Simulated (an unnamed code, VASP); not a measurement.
# ZrSe2 in two plane-wave programs

One calculation is typed for both programs; each brings its own data sets. How far apart do they land? The two relaxations start from unlike cells of this crystal (the structure described is the unnamed code's start), so only their ends are compared.

Method: plane waves, with VASP 6.6.1 beside it; PBE, in the unnamed code.

## Step 1: The structure

It takes space group P-3m1 (No. 164, trigonal). The conventional cell has a = 3.798 Å, b = 3.798 Å, c = 6.192 Å, α = 90.00°, β = 90.00°, γ = 120.00°. Zr has 6 Se at 2.70 Å nearest. Nearest to Se lie 3 Zr at 2.70 Å. Farther neighbours and most contacts between anions are not listed.

Structure file:

```
Zr Se
1.0
     3.79800    0.00000    0.00000
    -1.89900    3.28916    0.00000
     0.00000    0.00000    6.19200
Zr Se
1 2
Cartesian
  0.0000 0.0000 0.0000
  0.0000 2.1928 1.5760
  1.8990 1.0964 4.6160
```

## Step 2: VASP: relaxation of cell and atoms, PBE

The relaxed volume is the usual yardstick between codes: in a stiff, nearly cubic crystal its relative difference is about their pressure difference at one cell divided by the bulk modulus.

Lines of VASP's logs that name or quote its potential files are left out.

INCAR

```
SYSTEM = ZrSe2
PREC = Accurate
ENCUT = 500
EDIFF = 1E-07
NELM = 120
ISMEAR = 0
SIGMA = 0.01
LREAL = .FALSE.
ALGO = Normal
GGA = PE
NBANDS = 18
LASPH = .TRUE.
LORBIT = 11
LWAVE = .FALSE.
LCHARG = .FALSE.
ISIF = 3
IBRION = 2
NSW = 80
EDIFFG = -0.005
GGA_COMPAT = .FALSE.
NELMIN = 4
EFERMI = MIDGAP
KPAR = 2
```

POSCAR

```
ZrSe2
1.0
    3.7998697813      0.0000000000      0.0000000000
   -1.8999348906      3.2907832782      0.0000000000
    0.0000000000      0.0000000000      6.7975606358
Zr Se
1 2
Direct
    0.0000000000      0.0000000000      0.0000000000
    0.3333333333      0.6666666667      0.2331056793
    0.6666666667      0.3333333333      0.7668943207
```

KPOINTS

```
Automatic mesh
0
Gamma
12 12 6
0 0 0
```

PAW data sets: Zr_sv and Se (PBE family, release 64).

On the command line:

```console
$ mpirun -np 2 vasp_std
```

Numbers of over 12 decimals in the logs are rounded to 6 here.

Log:

```text
[banner, memory and clock lines left out]
running    2 mpi-ranks, on    1 nodes
 distrk:  each k-point on    1 cores,    2 groups
 distr:  one band on    1 cores,    1 groups

 POSCAR found type information on POSCAR ZrSe
 POSCAR found :  2 types and       3 ions
 LDA part: xc-table for (Slater+PW92), standard interpolation
 POSCAR, INCAR and KPOINTS ok, starting setup
 FFT: planning ... GRIDC
 FFT: planning ... GRID_SOFT
 FFT: planning ... GRID
 WAVECAR not read
 entering main loop
       N       E                     dE             d eps       ncg     rms          rms(c)
DAV:   1     0.167691005022E+03    0.16769E+03   -0.11241E+04  3608   0.117E+03
DAV:   2    -0.111559113534E+02   -0.17885E+03   -0.17564E+03  4688   0.270E+02
DAV:   3    -0.210353581053E+02   -0.98794E+01   -0.98383E+01  5914   0.588E+01
DAV:   4    -0.212852740325E+02   -0.24992E+00   -0.24956E+00  5126   0.799E+00
DAV:   5    -0.212908945936E+02   -0.56206E-02   -0.56184E-02  5488   0.977E-01    0.126E+01
DAV:   6    -0.196607141194E+02    0.16302E+01   -0.57823E+00  4030   0.130E+01    0.504E+00
DAV:   7    -0.196056295173E+02    0.55085E-01   -0.44413E-01  4704   0.370E+00    0.255E+00
DAV:   8    -0.196019149836E+02    0.37145E-02   -0.97658E-02  4632   0.184E+00    0.453E-01
DAV:   9    -0.196031817652E+02   -0.12668E-02   -0.99423E-03  4308   0.697E-01    0.252E-01
DAV:  10    -0.196035449141E+02   -0.36315E-03   -0.10160E-03  5132   0.245E-01    0.836E-02
DAV:  11    -0.196035582076E+02   -0.13294E-04   -0.45674E-05  4572   0.391E-02    0.273E-02
DAV:  12    -0.196035798489E+02   -0.21641E-04   -0.41490E-05  3966   0.367E-02    0.113E-02
DAV:  13    -0.196035833750E+02   -0.35261E-05   -0.41777E-06  4616   0.116E-02    0.152E-03
DAV:  14    -0.196035835191E+02   -0.14412E-06   -0.48366E-07  4314   0.381E-03    0.839E-04
DAV:  15    -0.196035835091E+02    0.10040E-07   -0.38584E-08  3026   0.136E-03
   1 F= -.19603584E+02 E0= -.19603584E+02  d E =-.196036E+02
[... from here on, the cycles between the ionic steps are left out ...]
   2 F= -.19603589E+02 E0= -.19603589E+02  d E =-.539080E-05
   3 F= -.19603589E+02 E0= -.19603589E+02  d E =-.543785E-05
   4 F= -.19603593E+02 E0= -.19603593E+02  d E =-.431915E-05
   9 F= -.19603637E+02 E0= -.19603637E+02  d E =-.349579E-04
  10 F= -.19603666E+02 E0= -.19603666E+02  d E =-.643296E-04
  11 F= -.19603684E+02 E0= -.19603684E+02  d E =-.828902E-04
  12 F= -.19603689E+02 E0= -.19603689E+02  d E =-.431232E-05
  13 F= -.19603700E+02 E0= -.19603700E+02  d E =-.153142E-04
  14 F= -.19603713E+02 E0= -.19603713E+02  d E =-.287886E-04
  15 F= -.19603707E+02 E0= -.19603707E+02  d E =-.223475E-04
  16 F= -.19603716E+02 E0= -.19603716E+02  d E =-.315032E-04
  17 F= -.19603718E+02 E0= -.19603718E+02  d E =-.200488E-05
 ZBRENT: can't locate minimum, use default step
 trial-energy change:   -0.000002  1 .order   -0.000002   -0.000002   -0.000002
 step:   0.7092(harm=  1.9506)  dis= 0.00012  next Energy=   -19.603727 (dE=-0.109E-04)
 bond charge predicted
       N       E                     dE             d eps       ncg     rms          rms(c)
DAV:   1    -0.196037281894E+02   -0.10218E-04   -0.28577E-04  3616   0.124E-01    0.117E-02
DAV:   2    -0.196037234389E+02    0.47505E-05   -0.16611E-05  4054   0.231E-02    0.613E-03
DAV:   3    -0.196037226460E+02    0.79288E-06   -0.19015E-06  4484   0.872E-03    0.278E-03
DAV:   4    -0.196037224774E+02    0.16865E-06   -0.49784E-07  4348   0.464E-03    0.109E-03
DAV:   5    -0.196037224693E+02    0.80151E-08   -0.43440E-08  2160   0.138E-03
  18 F= -.19603722E+02 E0= -.19603722E+02  d E =-.651769E-05
 curvature:  -0.51 expect dE=-0.201E-05 dE for cont linesearch -0.187E-05
 trial: gam=-0.22756 g(F)=  0.452E-06 g(S)=  0.349E-05 ort = 0.648E-05 (trialstep = 0.284E+00)
 search vector abs. value=  0.158E-05
 reached required accuracy - stopping structural energy minimisation
```

OUTCAR, selected parts (step 2):

```text
ion  position               nearest neighbor table
   1  0.000  0.000  0.000-   2 2.71   3 2.71   3 2.71   2 2.71   3 2.71   2 2.71
   2  0.333  0.667  0.233-   1 2.71   1 2.71   1 2.71
   3  0.667  0.333  0.767-   1 2.71   1 2.71   1 2.71

  LATTYP: Found a hexagonal cell.
 ALAT       =     3.7998697813
 C/A-ratio  =     1.7888930482

 Subroutine GETGRP returns: Found 12 space group operations
 (whereof 12 operations were pure point group operations)

The static configuration has the point symmetry D_3d.

 Found    100 irreducible k-points:

   k-points           NKPTS =    100   k-points in BZ     NKDIM =    100   number of bands    NBANDS=     18

   dimension x,y,z NGX =    28 NGY =   28 NGZ =   50
   dimension x,y,z NGXF=    56 NGYF=   56 NGZF=  100

   ENCUT  =  500.0 eV  36.75 Ry    6.06 a.u.   6.93  6.93 12.39*2*pi/ulx,y,z

   NELECT =      24.0000    total number of electrons

 k-points in reciprocal lattice and weights: Automatic mesh
   0.00000000  0.00000000  0.00000000       0.001
   0.08333333 -0.00000000  0.00000000       0.007
   0.16666667  0.00000000  0.00000000       0.007
   0.25000000 -0.00000000  0.00000000       0.007
   0.33333333  0.00000000  0.00000000       0.007
   0.41666667  0.00000000  0.00000000       0.007
   0.50000000 -0.00000000  0.00000000       0.003
   0.08333333  0.08333333  0.00000000       0.007
   0.16666667  0.08333333  0.00000000       0.014
[...]
0.33333333  0.25000000  0.50000000       0.014
   0.33333333  0.33333333  0.50000000       0.002

 average (electrostatic) potential at core
       1 -81.2621       2 -54.3389       3 -54.3389

 E-fermi :   3.4067

 k-point     1 :       0.0000    0.0000    0.0000
  band No.  band energies     occupation
    ...
      8       0.7038      2.00000
      9       0.7038      2.00000
     10       2.6957      2.00000
     11       3.2047      2.00000
     12       3.2047      2.00000
     13       4.3179      0.00000
     14       4.3179      0.00000
     15       4.7385      0.00000
     16       7.5917      0.00000
     17       7.5917      0.00000
    ...

 k-point     2 :       0.0833   -0.0000    0.0000
  band No.  band energies     occupation
    ...
      8       0.5550      2.00000
      9       0.7377      2.00000
     10       2.6227      2.00000
     11       2.7896      2.00000
     12       2.9500      2.00000
     13       4.3866      0.00000
     14       4.5909      0.00000
     15       4.8739      0.00000
     16       7.2378      0.00000
     17       7.5510      0.00000
    ...

 k-point     3 :       0.1667    0.0000    0.0000
  band No.  band energies     occupation
    ...
      8       0.2668      2.00000
      9       0.8182      2.00000
     10       1.5938      2.00000
     11       2.5395      2.00000
     12       2.8303      2.00000
     13       4.2713      0.00000
     14       5.0386      0.00000
     15       5.1774      0.00000
     16       6.9853      0.00000
     17       7.5100      0.00000
    ...

  Total        0.0082983      0.0082983     -0.0088946      0.0000000      0.0000000      0.0000000
  in kB        0.1545536      0.1545535     -0.1656612      0.0000000      0.0000000      0.0000000
  external PRESSURE =       0.0478153 kB  Pullay stress =       0.0000000 kB

  energy-cutoff  :      500.00
  volume of cell :       86.02
      direct lattice vectors                 reciprocal lattice vectors
     3.798642217 -0.000000000  0.000000000     0.263251958  0.151988611 -0.000000000
    -1.899321108  3.289720177 -0.000000000     0.000000000  0.303977222  0.000000000
     0.000000000 -0.000000000  6.883844860    -0.000000000  0.000000000  0.145267655

 POSITION                                       TOTAL-FORCE (eV/Angst)
 -----------------------------------------------------------------------------------
      0.00000      0.00000      0.00000         0.000000      0.000000      0.000000
     -0.00000      2.19315      1.58501        -0.000000      0.000000     -0.002164
      1.89932      1.09657      5.29884         0.000000     -0.000000      0.002164
 -----------------------------------------------------------------------------------
    total drift:                               -0.000000     -0.000000      0.000000

  FREE ENERGIE OF THE ION-ELECTRON SYSTEM (eV)
  ---------------------------------------------------
  free  energy   TOTEN  =       -19.6037224693 eV

  energy  without entropy=      -19.6037224693  energy(sigma->0) =      -19.60372247

 reached required accuracy - stopping structural energy minimisation

 total charge
# of ion       s       p       d       tot
------------------------------------------
    1        2.167   6.006   1.440   9.613
    2        1.462   2.395   0.026   3.883
    3        1.462   2.395   0.026   3.883
--------------------------------------------------
tot          5.091  10.796   1.492  17.378

[... 3 further parts left out ...]
```

CONTCAR:

```
ZrSe2
   1.00000000000000
     3.7986422168740406   -0.0000000000000183    0.0000000000000001
    -1.8993211083870527    3.2897201766955675   -0.0000000000000002
     0.0000000000000001   -0.0000000000000002    6.8838448599869881
  Zr              Se
     1     2
Direct
     0.0000000000000000    0.0000000000000000    0.0000000000000000
     0.3333333332999970    0.6666666667000030    0.2302502825687007
     0.6666666667000030    0.3333333332999970    0.7697497174312993
```

## Step 3: unnamed code: relaxation of cell and atoms, PBE

The unnamed code runs on its default PAW (the set named soft_2) files.

Its own start cell and the same functional, mesh and smearing now go to the unnamed code, which takes its cutoff from its data sets.

input.yaml

```yaml
crystal:
  lattice:
    - [3.7979997208, 0.0, 0.0]
    - [-1.8989998604, 3.2891642418, 0.0]
    - [0.0, 0.0, 6.192]
  atoms:
    - { symbol: Zr, position: [0.0, 0.0, 0.0] }
    - { symbol: Se, position: [0.3333333333, 0.6666666667, 0.2545226735] }
    - { symbol: Se, position: [0.6666666667, 0.3333333333, 0.7454773265] }
kpoints:
  mp_grid: { grid: [12, 12, 6] }
hamiltonian:
  xc: pbe
scf:
  occupations: { method: gaussian, width: 0.01 }
output:
  forces: true
  stress: true
  eigenvalues: true
relax:
  adjacent_minimum: "off"
  f_tol: 0.001
  max_steps: 60
  cell: { stress_tol: 0.01 }
```

On the command line:

```console
$ dft run input.yaml --threads 4 --pin off --max-ram 9216MiB --backend cpu --events-out ev --progress --plain --runs-dir out
```

Log:

```text
Engine: dft, x86_64-unknown-linux-gnu
Pseudopotentials: kind: paw
Pseudopotential: Zr, paw, valence charge 12, recommended cutoff 420 eV (normal), Zr.paw
Pseudopotential: Se, paw, valence charge 16, recommended cutoff 420 eV (normal), Se.paw
Functional definition: PBE
  parameter kappa = 0.804
  parameter beta = 0.066725
  exchange = pbe_x(kappa = kappa, mu = beta*pi^2/3)
  correlation = pbe_c(beta = beta)
Crystal: 3 atoms, lattice volume = 77.352 Å³
Basis set: ecut = 420 eV, 1521 PW (Γ), exchange–correlation on 54×54×90 points (8 copies of the dense FFT grid, shifted against one another)
Bands: 27, of which v1, the nominal top of the filled ones, is band 22 counted from 1 (21 counted from 0)
Symmetry: 12 space group operations
Space group: P-3m1 (ITA 164), of the structure as read, at distance tolerance 4.3e-5 Å
k-points: 100 of 864
Non-local potential: Zr, projectors of the file, l = 0: 3, l = 1: 2, l = 2: 2, l = 3: 2
Non-local potential: Se, projectors of the file, l = 0: 2, l = 1: 2, l = 2: 3, l = 3: 1
PAW form: soft (Blöchl's): semilocal exchange-correlation on the pseudo side does not see the compensation charge
PAW one-centre angular grid: Zr, 590 points (default); XC on 64 Gauss nodes
PAW one-centre angular grid: Se, 590 points (default); XC on 64 Gauss nodes
Initial density: superposition of atomic densities (neutral atoms: chi_scale 0, normalization atom), corrected by the library's trained network
Initial wavefunctions: pseudopotential atomic-orbital guess
Functional: x = pbe(κ = 0.804, μ = 0.219515), c = pbe(β = 0.066725)
SCF iter   1: F=—  HF=-15126.048750 eV  |F-HF|=—  |Δ(HF+E_count)|=         —  Δρ=1.11e-3  dr2=6.08e-4  ethr=1.77e-3  ⟨swp⟩=6.3  Hψ=10370  notcnv=0
preconditioner: auto → Resta (q_TF=auto, 2.483 Å⁻¹)  ε∞=5.6  [insulator: Δε(μ)=0.312 eV  Ē_g=7.832 eV  σ=0.010 eV  W_gap=1.00  n_scr=22 (ndim 8)  ℏωp=16.9 eV  f_vac=0.059  D(μ)=0.00/eV (n_scr^D=0)  ε∞_Penn≈5.6]
SCF iter   2: F=—  HF=-15126.049113 eV  |F-HF|=—  |Δ(HF+E_count)|=   3.63e-4  Δρ=6.31e-4  dr2=1.91e-4  ethr=1.38e-6  ⟨swp⟩=2.2  Hψ=6139  notcnv=0  defer=98
SCF iter   3: F=—  HF=-15126.049287 eV  |F-HF|=—  |Δ(HF+E_count)|=   1.74e-4  Δρ=2.25e-4  dr2=7.26e-5  ethr=4.34e-7  ⟨swp⟩=2.0  Hψ=5100  notcnv=0  defer=98
SCF iter   4: F=—  HF=-15126.049285 eV  |F-HF|=—  |Δ(HF+E_count)|=   2.02e-6  Δρ=7.89e-5  dr2=7.72e-6  ethr=1.65e-7  ⟨swp⟩=2.8  Hψ=4555  notcnv=0  defer=98
SCF iter   5: F=—  HF=-15126.049287 eV  |F-HF|=—  |Δ(HF+E_count)|=   2.39e-6  Δρ=2.11e-5  dr2=4.80e-7  ethr=1.76e-8  ⟨swp⟩=2.0  Hψ=4700  notcnv=0  defer=98
SCF iter   6: F=-15126.049287 eV  HF=-15126.049287 eV  |F-HF|=1.44e-8  |Δ(HF+E_count)|=   3.08e-7  Δρ=7.46e-6  dr2=6.81e-8  ethr=2.27e-10  ⟨swp⟩=7.6  Hψ=11264  notcnv=0
SCF 1 converged in 6 iterations: F = -15126.049287 eV  dr2 = 6.81e-8
  greatest PAW one-centre occupation: 1.000 electrons in one spin orbital (limit 2), on the Se atom at site 2 (counted from 0), in its partial waves of l = 2
relax step   1: F+E_penalty+E_count = -15126.04928736 eV  Δ(F+E_penalty+E_count) = +0.000e0 eV  max|allowed force component| = 2.144e-4 eV/Å  Δτ_max = 0.0000 Å  P = +0.673 GPa  Ω = 77.352 Å³  (6 SCF iters, dr2 threshold 1.00e-7 eV, accepted)
[...]
relax step  11: F+E_penalty+E_count = -15126.07463564 eV  Δ(F+E_penalty+E_count) = +1.408e-5 eV  max|allowed force component| = 5.178e-5 eV/Å  Δτ_max = 0.0042 Å  P = -0.002 GPa  Ω = 86.076 Å³  energy of the carried Pulay correction = -7.000e-5 eV  (8 SCF iters, dr2 threshold 3.87e-10 eV, accepted)
[...]
relax step  12: F+E_penalty+E_count = -15126.07463322 eV  Δ(F+E_penalty+E_count) = +2.419e-6 eV  max|allowed force component| = 4.211e-4 eV/Å  Δτ_max = 0.0005 Å  P = +0.000 GPa  Ω = 86.104 Å³  energy of the carried Pulay correction = -7.252e-5 eV  (8 SCF iters, accepted)
[...]
relax step  13: F+E_penalty+E_count = -15126.07470507 eV  Δ(F+E_penalty+E_count) = -7.186e-5 eV  max|allowed force component| = 4.581e-4 eV/Å  Δτ_max = 0.0000 Å  P = +0.000 GPa  Ω = 86.104 Å³  stress off target by 2.52e-3 GPa  SCF on the basis re-selected at this cell (its energy is not comparable with the rows above)  (8 SCF iters)
basis re-selected at this cell: Δ(F+E_penalty+E_count) = -7.186e-5 eV, ΔP = -0.000 GPa vs the last step (what re-selecting the basis moved, of the pressure what is left beyond the Pulay correction that the steps carried, after the strain that the cell walked since its last selection, with what the two solves' SCF thresholds leave and, on support functions, any second-order correction that the steps lacked; it is no m [...]
SCF converged after 8 iterations
Free energy (F): -15126.074705 eV
Harris-Foulkes:  -15126.074705 eV  (|F-HF|=3.64e-12)
Internal energy: -15126.074705 eV  (E = F + TS)
E sigma→0 (E₀):  -15126.074705 eV
Fermi energy:    7.407777 eV
--- Per-component energies (eV) ---
  E_band       = -960.278063
  E_kinetic    = 569.059704
  E_local      = -6577.746558  (includes V_loc(G=0)·N_el)
  E_nonlocal   = -1114.074300
  E_hartree    = 3095.421655
  E_xc         = -370.685008
  E_vxc        = -387.940545  (∫ρ·V_xc dr)
  E_paw        = -6775.305897  (= ΣΔE_a)
  E_vpaw       = 359.581522  (= ΣTr[D̂ρ^β])
  E_aug_tail   = -0.001170  (compensation charges beyond the density's cutoff)
  E_ewald      = -3952.743131
  E_smearing   = -0.000000  (= −TS)
  E_closure    = -0.000000  (closes the sum)
  Σ components = -15126.074705   (vs F -15126.074705, Δ=0.00e0)
--- Forces (eV/Å), atoms counted from 1 ---
  atom   1  Zr     0.00000000     0.00000000     0.00000000
  atom   2  Se     0.00000000     0.00000000    -0.00045807
  atom   3  Se    -0.00000000    -0.00000000     0.00045807
  max |Σ_I F_I| component: 2.31e-18 eV/Å
--- Stress (GPa, compression-positive) ---
        0.001497      -0.000000       0.000000
        0.000000       0.001497       0.000000
        0.000000       0.000000      -0.002523
  P = ⅓ Tr σ = 0.0002 GPa (0.002 kbar)
--- Band table (eV; the first three rows and the last of 100) ---
  k-point 0: bands = [... 18 lower, 4.7000, 6.6897, 7.2028, 7.2028, 8.3193, 8.3193, 8.7438, 11.5989, ... 1 higher]
  k-point 1: bands = [... 18 lower, 4.7030, 6.3828, 7.1912, 7.1912, 8.3176, 8.3176, 8.8703, 11.6300, ... 1 higher]
  k-point 2: bands = [... 18 lower, 4.7090, 5.8230, 7.1679, 7.1679, 8.3141, 8.3141, 9.0288, 11.6932, ... 1 higher]
  k-point 99: bands = [... 18 lower, 3.8555, 5.1187, 5.1511, 5.1511, 9.0571, 9.4979, 9.4979, 11.8314, ... 1 higher]
--- Relaxed structure (11 steps of the walk, 11 accepted, 2 SCFs on fresh bases) ---
  F+E_penalty+E_count = -15126.07470507 eV   max|allowed force component| = 4.581e-4 eV/Å   (the final SCF, on the basis selected at the relaxed cell)
  cell:  # Å, volume = 86.1041 Å³
    - [3.798262, 0, 3.178285434850392e-17]
    - [-1.899131, 3.289391, -1.5891427174252002e-17]
    - [5.1816600471959744e-17, 0, 6.891656]
  atoms:
    - { symbol: Zr, position: [0, 0, 0] }
    - { symbol: Se, position: [0.333333, 0.666667, 0.229744] }
    - { symbol: Se, position: [0.666667, 0.333333, 0.770256] }
```

It took 23 s on 4 threads of AMD EPYC 9R14 (Zen 4), shared host; peak memory 0.59 GiB.

## Step 4: Side by side

Known differences besides the potentials themselves: the data sets hold 44 valence electrons in the unnamed code (on its default PAW (the set named soft_2) files) and 24 in VASP; the cutoff is 420 eV in the unnamed code and 500 eV in VASP; the unnamed code adds a Pulay correction to the stress that steers its cell, VASP none. Total energies have different zeros and are not compared.

Compared:

| quantity | unnamed code | VASP | difference |
| --- | --- | --- | --- |
| volume (Å³) | 86.10 | 86.02 | +0.09 % |
| edge a after relaxation, in the typed setting (Å) | 3.798 | 3.799 | -0.01 % |
| edge c after relaxation, in the typed setting (Å) | 6.892 | 6.884 | +0.11 % |

## Step 5: What came out

```json
{
  "difference in edge c after relaxation, in the typed setting (relaxation of cell and atoms, PBE)": "0.11 %"
}
```

The difference in edge c after relaxation, in the typed setting is 0.11 % (relaxation of cell and atoms, PBE), within the 1.2 % picked in this series as the mark of a large difference, as far as the stopping tolerances let one tell. The data sets hold unlike numbers of valence electrons (44 in the unnamed code and 24 in VASP), so part of the differences may come from the potentials. Such differences can come from data sets, numerical settings and the points named under the comparisons, not from the functional's error against experiment.

[Lines on the potential files, build, host, timing and source positions are cut from VASP's logs without a mark.]

[Logs are printed without paths, hosts, clocks, repeated set-up lines and the standing remarks that a program may print on its own settings, such as how far it seeks lower states.]

[Hosts, paths, dates, database ids (printed as entryN), source tags and the programs' standing remarks are cut or masked in the printed files.]

[VASP runs that did not converge can be left out without a line of their own.]
